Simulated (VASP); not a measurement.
# ZrPt3 (P1) in VASP: a series of runs

The runs below take ZrPt3 through single point, with r2SCAN+D4.

Everything below comes from runs of VASP 6.6.1. Logs are shortened: lines on timing, memory, paths and dates and some standing lists are left out, and cuts for length are marked.

## (1) The cell of the first run

The typed cell holds 4 atoms: a = 3.999 Å, b = 4.037 Å, c = 4.002 Å, α = 91.07°, β = 90.11°, γ = 90.04°.

## (2) Single point, r2SCAN+D4

Input file POSCAR:

```
ZrPt3
1.0
    3.9988100000     -0.0015900000     -0.0038900000
   -0.0015900000      4.0371900000     -0.0377000000
   -0.0038900000     -0.0377000000      4.0020200000
Zr Pt
1 3
Direct
    0.9967300000      0.9861900000      0.0070900000
    0.0297500000      0.4898000000      0.4875100000
    0.4797600000      0.0270100000      0.5122200000
    0.5229509761      0.4460693347      0.0447095841
```

Input file INCAR.step1:

```
SYSTEM = ZrPt3
PREC = Accurate ; ENCUT = 520
ISMEAR = -1 ; SIGMA = 0.05
LREAL = .False. ; LASPH = .True.
NELM = 60 ; NBANDS = 29
GGA = PE ; ALGO = Normal
EDIFF = 1E-4 ; LWAVE = .True.
LCHARG = .False.
```

Input file INCAR.step2:

```
SYSTEM = ZrPt3
PREC = Accurate ; ENCUT = 520
EDIFF = 1E-6 ; ISMEAR = -1
SIGMA = 0.05 ; LREAL = .False.
LASPH = .True. ; NELM = 60
ALGO = Normal ; ISIF = 2
LWAVE = .False. ; LCHARG = .False.
METAGGA = R2SCAN ; LMIXTAU = .True.
IVDW = 13 ; VDW_S6 = 1.0
VDW_S8 = 0.6018749 ; VDW_A1 = 0.51559235
VDW_A2 = 5.77342911 ; NBANDS = 29
ISTART = 1
```

Input file KPOINTS:

```
Automatic mesh
0
Gamma
  4 4 4
  0 0 0
```

Potentials or basis: VASP PAW PBE potentials, release 64 (Zr_sv, Pt).

Run with:

```console
cat potpaw_PBE.64/Zr_sv/POTCAR potpaw_PBE.64/Pt/POTCAR > POTCAR
cp INCAR.step1 INCAR
mpirun -np 1 vasp_std > vasp.out
cp INCAR.step2 INCAR
mpirun -np 1 vasp_std > vasp.out
```

OUTCAR:

```text
SYSTEM = ZrPt3
   PREC = Accurate
   ENCUT = 520
   EDIFF = 1E-6
   ISMEAR = -1
   LREAL = .False.
   LASPH = .True.
   NELM = 60
   ISIF = 2
   METAGGA = R2SCAN
   IVDW = 13
   ISTART = 1

 ion  position               nearest neighbor table
   1  0.997  0.986  0.007-   4 2.66   2 2.77   3 2.78   3 2.80   2 2.81   4 2.81   2 2.86   3 2.87
                             4 2.89   3 2.90   2 2.94   4 3.04
   2  0.030  0.490  0.488-   3 2.60   4 2.66   4 2.69   1 2.77   1 2.81   3 2.82   1 2.86   3 2.89
                             1 2.94   4 2.98   4 3.02   3 3.09
   3  0.480  0.027  0.512-   4 2.55   2 2.60   4 2.70   1 2.78   1 2.80   2 2.82   1 2.87   2 2.89
                             1 2.90   4 2.98   2 3.09   4 3.20
   4  0.523  0.446  0.045-   3 2.55   1 2.66   2 2.66   2 2.69   3 2.70   1 2.81   1 2.89   3 2.98
                             2 2.98   2 3.02   1 3.04   3 3.20

  LATTYP: Found a triclinic cell.
 ALAT       =     5.6802785862
 B/A-ratio  =     0.7039817057
 C/A-ratio  =     1.0101529396
 COS(alpha) =     0.0008033432
 COS(beta)  =     0.5099792140
 COS(gamma) =     0.7034256442

  Lattice vectors:

 A1 = (   3.9972200000,   4.0356000000,  -0.0415900000)
 A2 = (   3.9988100000,  -0.0015900000,  -0.0038900000)
 A3 = (   0.0023000000,   4.0748900000,  -4.0397200000)

Analysis of symmetry for initial positions (statically):
=====================================================================
 Subroutine PRICEL returns:
 Original cell was already a primitive cell.

 Routine SETGRP: Setting up the symmetry group for a
 triclinic supercell.

 Subroutine GETGRP returns: Found  1 space group operations
 (whereof  1 operations were pure point group operations)
 out of a pool of  2 trial point group operations.

The static configuration has the point symmetry C_1 .

Analysis of symmetry for dynamics (positions and initial velocities):
=====================================================================
 Subroutine PRICEL returns:
 Original cell was already a primitive cell.

 Routine SETGRP: Setting up the symmetry group for a
 triclinic supercell.

 Subroutine GETGRP returns: Found  1 space group operations
 (whereof  1 operations were pure point group operations)
 out of a pool of  2 trial point group operations.

The dynamic configuration has the point symmetry C_1 .

 Subroutine INISYM returns: Found  1 space group operations
 (whereof  1 operations are pure point group operations),
 and found     1 'primitive' translations

----------------------------------------------------------------------------------------

                                     Primitive cell

  volume of cell :      64.6027

  direct lattice vectors                    reciprocal lattice vectors
     3.998810000 -0.001590000 -0.003890000     0.250074675  0.000100768  0.000244024
    -0.001590000  4.037190000 -0.037700000     0.000100768  0.247718869  0.002333670
    -0.003890000 -0.037700000  4.002020000     0.000244024  0.002333670  0.249896035

  length of vectors
     3.998812208  4.037366334  4.002199458     0.250074814  0.247729881  0.249907050

  position of ions in fractional coordinates (direct lattice)
     0.996730000  0.986190000  0.007090000
     0.029750000  0.489800000  0.487510000
     0.479760000  0.027010000  0.512220000
     0.522950976  0.446069335  0.044709584

  ion indices of the primitive-cell ions
   primitive index   ion index
                 1           1
                 2           2
                 3           3
                 4           4

----------------------------------------------------------------------------------------

 KPOINTS: Automatic mesh

Automatic generation of k-mesh.
 Grid dimensions read from file:
 generate k-points for:    4    4    4

 Generating k-lattice:

  Cartesian coordinates                     Fractional coordinates (reciprocal lattice)
     0.062518669  0.000025192  0.000061006     0.250000000  0.000000000  0.000000000
     0.000025192  0.061929717  0.000583417     0.000000000  0.250000000 -0.000000000
     0.000061006  0.000583417  0.062474009     0.000000000 -0.000000000  0.250000000

  Length of vectors
     0.062518703  0.061932470  0.062476763

  Shift w.r.t. Gamma in fractional coordinates (k-lattice)
     0.000000000  0.000000000  0.000000000

 Subroutine IBZKPT returns following result:
 ===========================================

 Found     36 irreducible k-points:

 Following reciprocal coordinates:
            Coordinates               Weight
  0.000000  0.000000  0.000000      1.000000
  0.250000  0.000000  0.000000      2.000000
  0.500000  0.000000  0.000000      1.000000
  0.000000  0.250000  0.000000      2.000000
  0.250000  0.250000  0.000000      2.000000
  0.500000  0.250000  0.000000      2.000000
[... 16 lines left out ...]
 -0.000000 -0.250000  0.250000      2.000000
  0.250000 -0.250000  0.250000      2.000000
 [... further k-points ...]
   k-points           NKPTS =     36   k-points in BZ     NKDIM =     36   number of bands    NBANDS=     29
   number of dos      NEDOS =    301   number of ions     NIONS =      4
   total plane-waves  NPLWV =  27000
   dimension x,y,z NGX =    30 NGY =   30 NGZ =   30
   dimension x,y,z NGXF=    60 NGYF=   60 NGZF=   60
   ions per type =               1   3
   NGX,Y,Z   is equivalent  to a cutoff of  12.47, 12.35, 12.46 a.u.
   NGXF,Y,Z  is equivalent  to a cutoff of  24.94, 24.71, 24.92 a.u.
 SYSTEM =  ZrPt3
   PREC   = accura    normal or accurate (medium, high low for compatibility)
   ISTART =      1    job   : 0-new  1-cont  2-samecut
   ICHARG =      0    charge: 1-file 2-atom 10-const
   ISPIN  =      1    spin polarized calculation?
   LNONCOLLINEAR =      F non collinear calculations
   LSORBIT =      F    spin-orbit coupling
   LASPH  =      T    aspherical Exc in radial PAW
   ENCUT  =  520.0 eV  38.22 Ry    6.18 a.u.   7.44  7.51  7.44*2*pi/ulx,y,z
   NELM   =     60;   NELMIN=  2; NELMDL=  0     # of ELM steps
   EDIFF  = 0.1E-05   stopping-criterion for ELM
   LREAL  =      F    real-space projection
   EDIFFG = 0.1E-04   stopping-criterion for IOM
   NSW    =      0    number of steps for IOM
   IBRION =     -1    ionic relax: 0-MD 1-quasi-New 2-CG
   NFREE  =      0    steps in history (QN), initial steepest desc. (CG)
   ISIF   =      2    stress and relaxation
   ISYM   =      2    0-nonsym 1-usesym 2-fastsym
   POTIM  = 0.5000    time-step for ionic-motion
   TEBEG  =    0.0;   TEEND  =   0.0 temperature during run
   PSTRESS=    0.0 pullay stress
   NELECT =      42.0000    total number of electrons
   NUPDOWN=      -1.0000    fix difference up-down
   EMIN   =  10.00;   EMAX   =-10.00  energy-range for DOS
   EFERMI =   0.00;   METHOD = LEGACY
   ISMEAR =    -1;   SIGMA  =   0.05  broadening in eV -4-tet -1-fermi 0-gaus
   EFERMI_NEDOS =   21; number of points for ismear=-14 and -15
   IALGO  =     38    algorithm
   IMIX   =      4    mixing-type and parameters
     AMIX     =   0.40;   BMIX     =  1.00
     AMIX_MAG =   1.60;   BMIX_MAG =  1.00
  volume/ion in A,a.u.               =      16.15       108.99
  Fermi-wavevector in a.u.,A,eV,Ry     =   1.418212  2.680032 27.365733  2.011325
  Thomas-Fermi vector in A             =   2.539361
   LORBIT       =      0    0 simple, 1 ext, 2 COOP (PROOUT), +10 PAW based schemes
   METAGGA = R2SCAN    functional components
   LHFCALC =     F    Hartree Fock is set to
   AEXX    =    0.0000 exact exchange contribution
   IVDW    =    13    specifies the selected vdW correction
   LEPSILON=     F    determine dielectric tensor
   LRPA    =     F    only Hartree local field effects (RPA)
 non-spin polarized calculation
  energy-cutoff  :      520.00
  volume of cell :       64.60
 maximum number of plane-waves:      1757
 NGX is ok and might be reduce to    30
   NGX = 15   NGY = 15   NGZ = 15

 number of electron      42.0000002 magnetization

 Free energy of the ion-electron system (eV)
  ---------------------------------------------------
  ext. energy  EPLUGINS =         0.00000000
  ---------------------------------------------------
  free energy    TOTEN  =      -180.93327371 eV

  energy without entropy =     -180.93074041  energy(sigma->0) =     -180.93200706

 E-fermi :  11.7917     XC(G=0): -14.1027

 val. band max:       11.7693113782   @ k =   0.5000   0.5000   0.5000
 cond. band min:      11.8167353943   @ k =   0.5000   0.5000   0.5000
 fundamental gap:      0.0474240161
 Fermi energy:        11.7917459587

 k-point     1 :       0.0000    0.0000    0.0000
  band No.  band energies     occupation
      1     -39.7733      2.00000
      2     -17.1201      2.00000
      3     -17.1027      2.00000
      4     -17.0921      2.00000
      5       1.5890      2.00000
      6       4.2863      2.00000
[... 21 lines left out ...]
     28      15.8116      0.00000
     29      20.6817      0.00000

 k-point     2 :       0.2500    0.0000    0.0000
  band No.  band energies     occupation
      1     -39.7706      2.00000
      2     -17.1535      2.00000
      3     -17.1259      2.00000
      4     -17.0989      2.00000
      5       2.4251      2.00000
      6       4.6470      2.00000
[... 21 lines left out ...]
     28      17.4396      0.00000
     29      18.3806      0.00000

 k-point     3 :       0.5000    0.0000    0.0000
  band No.  band energies     occupation
      1     -39.7678      2.00000
      2     -17.2036      2.00000
      3     -17.1318      2.00000
      4     -17.1055      2.00000
      5       3.9762      2.00000
      6       4.7818      2.00000
[... 21 lines left out ...]
     28      19.9375      0.00000
     29      20.1507      0.00000

 k-point     4 :       0.0000    0.2500    0.0000
  band No.  band energies     occupation
      1     -39.7708      2.00000
      2     -17.1630      2.00000
      3     -17.1088      2.00000
      4     -17.1030      2.00000
      5       2.3959      2.00000
      6       4.6375      2.00000
[... 597 lines left out ...]
     28      17.5962      0.00000
     29      18.0313      0.00000

 k-point    23 :      -0.0000   -0.2500    0.2500
  band No.  band energies     occupation
      1     -39.7688      2.00000
      2     -17.1568      2.00000
      3     -17.1448      2.00000
      4     -17.1150      2.00000
      5       3.0963      2.00000
      6       5.0272      2.00000
[... 21 lines left out ...]
     28      17.9826      0.00000
     29      19.1896      0.00000

 k-point    24 :       0.2500   -0.2500    0.2500
  band No.  band energies     occupation
      1     -39.7674      2.00000
      2     -17.1601      2.00000
      3     -17.1509      2.00000
      4     -17.1294      2.00000
      5       3.5456      2.00000
      6       4.9749      2.00000
[... 21 lines left out ...]
     28      17.0601      0.00000
     29      19.3510      0.00000

 [... further k-points ...]

------------------------ aborting loop because EDIFF is reached ----------------------------------------

  DFT-D4 for vdW energy calculation

  Edisp (eV):   -0.80424

  FORCE on cell =-STRESS in cart. coord.  units (eV):
  Direction    XX          YY          ZZ          XY          YZ          ZX
  --------------------------------------------------------------------------------------
  -------------------------------------------------------------------------------------
  Total       3.38078     3.50380     4.06703    -1.30959    -0.65994    -0.19194
  in kB      83.84484    86.89595   100.86439   -32.47837   -16.36676    -4.76014
  external pressure =       90.54 kB  Pullay stress =        0.00 kB

 VOLUME and BASIS-vectors are now :
 -----------------------------------------------------------------------------
  energy-cutoff  :      520.00
  volume of cell :       64.60
      direct lattice vectors                 reciprocal lattice vectors
     3.998810000 -0.001590000 -0.003890000     0.250074675  0.000100768  0.000244024
    -0.001590000  4.037190000 -0.037700000     0.000100768  0.247718869  0.002333670
    -0.003890000 -0.037700000  4.002020000     0.000244024  0.002333670  0.249896035

 POSITION                                       TOTAL-FORCE (eV/Angst)
 -----------------------------------------------------------------------------------
      3.98414      3.97958     -0.01268         0.196391     -0.656454     -0.182292
      0.11629      1.95899      1.93244        -1.491978      1.037661      1.668678
      1.91643      0.08897      2.04703         1.505386     -3.095541      0.891876
      2.09030      1.79835      0.16008        -0.209799      2.714335     -2.378262
 -----------------------------------------------------------------------------------
    total drift:                                0.000124     -0.000027      0.000219

  FREE ENERGIE OF THE ION-ELECTRON SYSTEM (eV)
  ---------------------------------------------------
  free  energy   TOTEN  =      -181.7375185368 eV

  energy  without entropy=     -181.7349852368  energy(sigma->0) =     -181.73625189
```

It took 1.7 min on 1 thread of Intel Xeon 6975P-C (Granite Rapids), shared host; peak memory 0.21 GiB.

What came out:

```yaml
Free_energy: -181.7375 eV
Pressure: 9.1 GPa
Largest_force: 3.615 eV/Å
Band_gap_on_the_k_mesh: zero (bands 21 and 22 overlap by 1.61 eV)
Dispersion_energy_per_atom: -0.201 eV
```

Forces on the atoms (eV/Å):
```
Zr   0.196 -0.656 -0.182
Pt  -1.492  1.038  1.669
Pt   1.505 -3.096  0.892
Pt  -0.210  2.714 -2.378
```

Stress tensor (GPa, compression positive):
```
 8.38 -3.25 -0.48
-3.25  8.69 -1.64
-0.48 -1.64 10.09
```

Caveat: the k points lie up to 0.39 Å⁻¹ apart, too coarse for converged energies and pressures of a metal; the PAW data sets were made with another functional, which shifts forces and pressure a little; spin-orbit coupling is left out, which moves the levels of the heavy elements.

(Continued in part 2 of 2.)
